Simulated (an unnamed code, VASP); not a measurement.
# Cross-check of SrO between VASP and the unnamed code, part 2 of 2

One calculation is typed for both programs; each brings its own data sets and cutoff. How far apart do they land? The cell is a member of a volume series, scaled by 1.02 from a relaxed one, so a pressure remains.

VASP 6.6.1 and the unnamed code.

So far. Step 3 (unnamed code: single point, PBEsol, volume scaled by 1.02): The run ends at a pressure of -2.34 GPa.

## 6. The unnamed code: single point, PBEsol, volume scaled by 1.04

Level of this step: the unnamed code beside VASP: Kohn-Sham DFT, plane waves, PBEsol (unnamed code).

The same cell, functional, mesh and smearing now go to the unnamed code, which takes its cutoff from its data sets.

The cell is a member of a volume series, scaled by 1.04 from a relaxed one, so a pressure remains.

The input, input.yaml:

```yaml
crystal:
  lattice:
    - [0.0, 2.60072227, 2.60072227]
    - [2.60072227, 0.0, 2.60072227]
    - [2.60072227, 2.60072227, 0.0]
  atoms:
    - { symbol: Sr, position: [0.5, 0.5, 0.5] }
    - { symbol: O, position: [0.0, 0.0, 0.0] }
hamiltonian:
  xc: pbesol
  pseudopotentials: { kind: paw }
kpoints:
  mp_grid: { grid: [11, 11, 11] }
scf:
  occupations: { method: gaussian, width: 0.05 }
  n_extra_bands: 4
output:
  forces: true
  stress: true
  eigenvalues: true
  write_density: true
  write_potential: true
  elf: true
  volumetric_format: npy
```

Run with:

```console
$ dft run input.yaml --threads 2 --pin off --max-ram 4608MiB --backend cpu --events-out ev --progress --plain --runs-dir out
```

Numbers of over 12 decimals in the logs are rounded to 6 here.

Log:

```text
[...]
Crystal: 2 atoms, lattice volume = 35.181 Å³
Basis set: ecut = 420 eV, 701 PW (Γ), exchange–correlation on 50×50×50 points (8 copies of the dense FFT grid, shifted against one another)
Bands: 12, of which v1, the nominal top of the filled ones, is band 8 counted from 1 (7 counted from 0)
Symmetry: 48 space group operations
[...]
k-points: 56 of 1331
[...]
--- Band table (eV; the first three rows and the last of 56) ---
  k-point 0: bands = [... 4 lower, -6.5859, 7.3910, 7.3910, 7.3910, 11.0015, 13.5257, 13.5257, 13.5257]
  k-point 1: bands = [... 4 lower, -6.3934, 7.1297, 7.2907, 7.2907, 11.3924, 13.4181, 13.6829, 13.6829]
  k-point 2: bands = [... 4 lower, -6.0596, 6.5684, 7.0379, 7.0379, 12.3263, 13.2753, 14.1331, 14.1331]
  k-point 55: bands = [... 4 lower, -6.0111, 6.2985, 6.9004, 6.9176, 12.9384, 13.6716, 15.8326, 18.1243]
[key lines of the parts left out:]
SCF converged after 6 iterations
Free energy (F): -4056.095616 eV
Fermi energy:    9.020893 eV
P = ⅓ Tr σ = -3.8854 GPa (-38.854 kbar)
```

It took 2.2 s on 2 threads of Arm Neoverse N1, shared host; peak memory 0.28 GiB; 3.6 s of CPU time.

The run ends at a pressure of -3.89 GPa.

## 7. Differences

Both answers:

```
                                        quantity  unnamed  VASP  difference
                                  pressure (GPa)   -3.89  -3.37       -0.52
pressure without the unnamed code's Pulay correction (GPa)   -4.27  -3.37       -0.90
                          gap on the k mesh (eV)   3.260  3.216      +0.045
```

A gap on the mesh is an upper bound, since the band edges may lie between its points. The unnamed code's pressure holds a Pulay correction of 0.38 GPa; VASP's holds none.

## 8. The unnamed code: single point, PBEsol, volume scaled by 1.06

With cell and atoms fixed, the geometry can't cause a difference; cores, projectors, grids and the points listed under the comparison can. The cell compared in this pair holds 35.86 Å³, against 35.18 Å³ for the pair before.

The cell is a member of a volume series, scaled by 1.06 from a relaxed one, so a pressure remains.

Changes to input.yaml since step 6:

```diff
@@ -2,5 +2,5 @@
   lattice:
-    - [0.0, 2.60072227, 2.60072227]
-    - [2.60072227, 0.0, 2.60072227]
-    - [2.60072227, 2.60072227, 0.0]
+    - [0.0, 2.61728783, 2.61728783]
+    - [2.61728783, 0.0, 2.61728783]
+    - [2.61728783, 2.61728783, 0.0]
   atoms:
```

Log:

```text
[...]
Crystal: 2 atoms, lattice volume = 35.858 Å³
Basis set: ecut = 420 eV, 725 PW (Γ), exchange–correlation on 50×50×50 points (8 copies of the dense FFT grid, shifted against one another)
Bands: 12, of which v1, the nominal top of the filled ones, is band 8 counted from 1 (7 counted from 0)
Symmetry: 48 space group operations
[...]
k-points: 56 of 1331
[...]
--- Band table (eV; the first three rows and the last of 56) ---
  k-point 0: bands = [... 4 lower, -6.8726, 7.1923, 7.1923, 7.1923, 10.6751, 13.2835, 13.2835, 13.2835]
  k-point 1: bands = [... 4 lower, -6.6734, 6.9336, 7.0953, 7.0953, 11.0631, 13.1771, 13.4374, 13.4374]
  k-point 2: bands = [... 4 lower, -6.3397, 6.3794, 6.8513, 6.8513, 11.9869, 13.0332, 13.8778, 13.8778]
  k-point 55: bands = [... 4 lower, -6.2890, 6.1240, 6.6914, 6.7016, 12.6937, 13.4106, 15.4933, 17.7779]
[key lines of the parts left out:]
SCF converged after 6 iterations
Free energy (F): -4056.076189 eV
Fermi energy:    8.825979 eV
P = ⅓ Tr σ = -5.2644 GPa (-52.644 kbar)
```

Wall time 2.3 s (2 threads); peak memory 0.29 GiB; 3.7 s of CPU time.

The run ends at a pressure of -5.26 GPa.

## 9. VASP: single point, PBEsol, volume scaled by 1.06

The same cell, functional, mesh and smearing now go to VASP, with its own data sets and cutoff.

The input asks for a relaxation, which ended at its first step since no free force or stress exceeded the threshold; so it serves as a single point.

The input, INCAR:

```
SYSTEM = SrO
PREC = Accurate
ENCUT = 520
EDIFF = 1E-08
NELM = 100
ISMEAR = 0
SIGMA = 0.05
LREAL = .FALSE.
ALGO = Normal
GGA = PS
NBANDS = 14
LORBIT = 11
LWAVE = .FALSE.
LCHARG = .FALSE.
KPAR = 12
IBRION = 2
NSW = 30
ISIF = 4
EDIFFG = -0.002
```

The input, POSCAR:

```
SrO
1.0
    0.0000000000      2.6172878298      2.6172878298
    2.6172878298      0.0000000000      2.6172878298
    2.6172878298      2.6172878298      0.0000000000
Sr O
1 1
Direct
    0.5000000000      0.5000000000      0.5000000000
    0.0000000000      0.0000000000      0.0000000000
```

The input, KPOINTS:

```
Automatic mesh
0
Gamma
11 11 11
0 0 0
```

The projector-augmented-wave data sets are Sr_sv and O (PBE family, release 64).

Run with:

```console
$ mpirun -np 12 vasp_std
```

Log:

```text
[... set-up lines as in an earlier step ...]
 entering main loop
       N       E                     dE             d eps       ncg     rms          rms(c)
DAV:   1     0.625671435473E+02    0.62567E+02   -0.77735E+03  1568   0.106E+03
DAV:   2    -0.109888577835E+02   -0.73556E+02   -0.67028E+02  2168   0.220E+02
DAV:   3    -0.145133735800E+02   -0.35245E+01   -0.35087E+01  2318   0.420E+01
DAV:   4    -0.145766465168E+02   -0.63273E-01   -0.63247E-01  1912   0.423E+00
[...]
DAV:  14    -0.126091024296E+02    0.29801E-06   -0.14153E-07  1892   0.321E-03    0.101E-03
DAV:  15    -0.126091024397E+02   -0.10131E-07   -0.65958E-09  1384   0.656E-04    0.381E-04
DAV:  16    -0.126091024306E+02    0.91277E-08   -0.10999E-09   862   0.360E-04
   1 F= -.12609102E+02 E0= -.12609102E+02  d E =-.126091E+02
[...]
reached required accuracy - stopping structural energy minimisation
```

OUTCAR, selected parts (step 9):

```text
  Total       -1.0716384     -1.0716384     -1.0716384      0.0000000     -0.0000000     -0.0000000
  in kB      -47.8822330    -47.8822330    -47.8822330      0.0000000     -0.0000000     -0.0000000
  external PRESSURE =     -47.8822330 kB  Pullay stress =       0.0000000 kB

 POSITION                                       TOTAL-FORCE (eV/Angst)
 -----------------------------------------------------------------------------------
      2.61729      2.61729      2.61729        -0.000000     -0.000000      0.000000
      0.00000      0.00000      0.00000         0.000000      0.000000     -0.000000
 -----------------------------------------------------------------------------------
    total drift:                                0.000000      0.000000      0.000000

  FREE ENERGIE OF THE ION-ELECTRON SYSTEM (eV)
  ---------------------------------------------------
  free  energy   TOTEN  =       -12.6091024306 eV

  energy  without entropy=      -12.6091024306  energy(sigma->0) =      -12.60910243

[... 2 parts as in an earlier step ...]

[... 2 further parts left out ...]
[key lines of the parts left out:]
E-fermi :   1.5891
```

## 10. Comparison

The two programs side by side:

```
                                        quantity  unnamed  VASP  difference
                                  pressure (GPa)   -5.26  -4.79       -0.48
pressure without the unnamed code's Pulay correction (GPa)   -5.64  -4.79       -0.85
                          gap on the k mesh (eV)   3.268  3.225      +0.043
```

A gap on the mesh is an upper bound, since the band edges may lie between its points. The unnamed code's pressure holds a Pulay correction of 0.38 GPa; VASP's holds none.

## 11. Other set-ups

Further runs change the set-up of one program: the unnamed code's method, potentials or start, or VASP's data sets, cutoff or form of LDA. The table gives the unnamed code less VASP for each quantity, since a change that brings one quantity closer may part another.

```
                              run  pressure (GPa)  gap on the k mesh (eV)
                         as above           -0.48                   0.043
The unnamed code's all-electron LAPW method           -0.47                   0.041
```

The further unnamed-code run took 11 s on 2 threads of Arm Neoverse N1, shared host.

## 12. Results

| Quantity | Value |
| --- | --- |
| difference in gap on the k mesh (single point, PBEsol, volume scaled by 1.02) | 0.046 eV |
| difference in pressure (single point, PBEsol, volume scaled by 1.02) | -0.57 GPa |
| difference in gap on the k mesh (single point, PBEsol, volume scaled by 1.04) | 0.045 eV |
| difference in pressure (single point, PBEsol, volume scaled by 1.04) | -0.52 GPa |
| difference in gap on the k mesh (single point, PBEsol, volume scaled by 1.06) | 0.043 eV |

The difference in gap on the k mesh is 0.046 eV (single point, PBEsol, volume scaled by 1.02), within the 0.08 eV picked in this series as the mark of a large difference. For single point, PBEsol, volume scaled by 1.06, no further run moves any of the tabulated differences by more than a quarter of its size. Such differences can come from data sets, numerical settings and the points named under the comparisons, not from the functional's error against experiment.

[Lines on the potential files, build, host, timing and source positions are cut from VASP's logs without a mark.]

[Logs are printed without paths, hosts, clocks, repeated set-up lines and the standing remarks that a program may print on its own settings, such as how far it seeks lower states.]

[Hosts, paths, dates, database ids (printed as entryN), source tags and the programs' standing remarks are cut or masked in the printed files.]
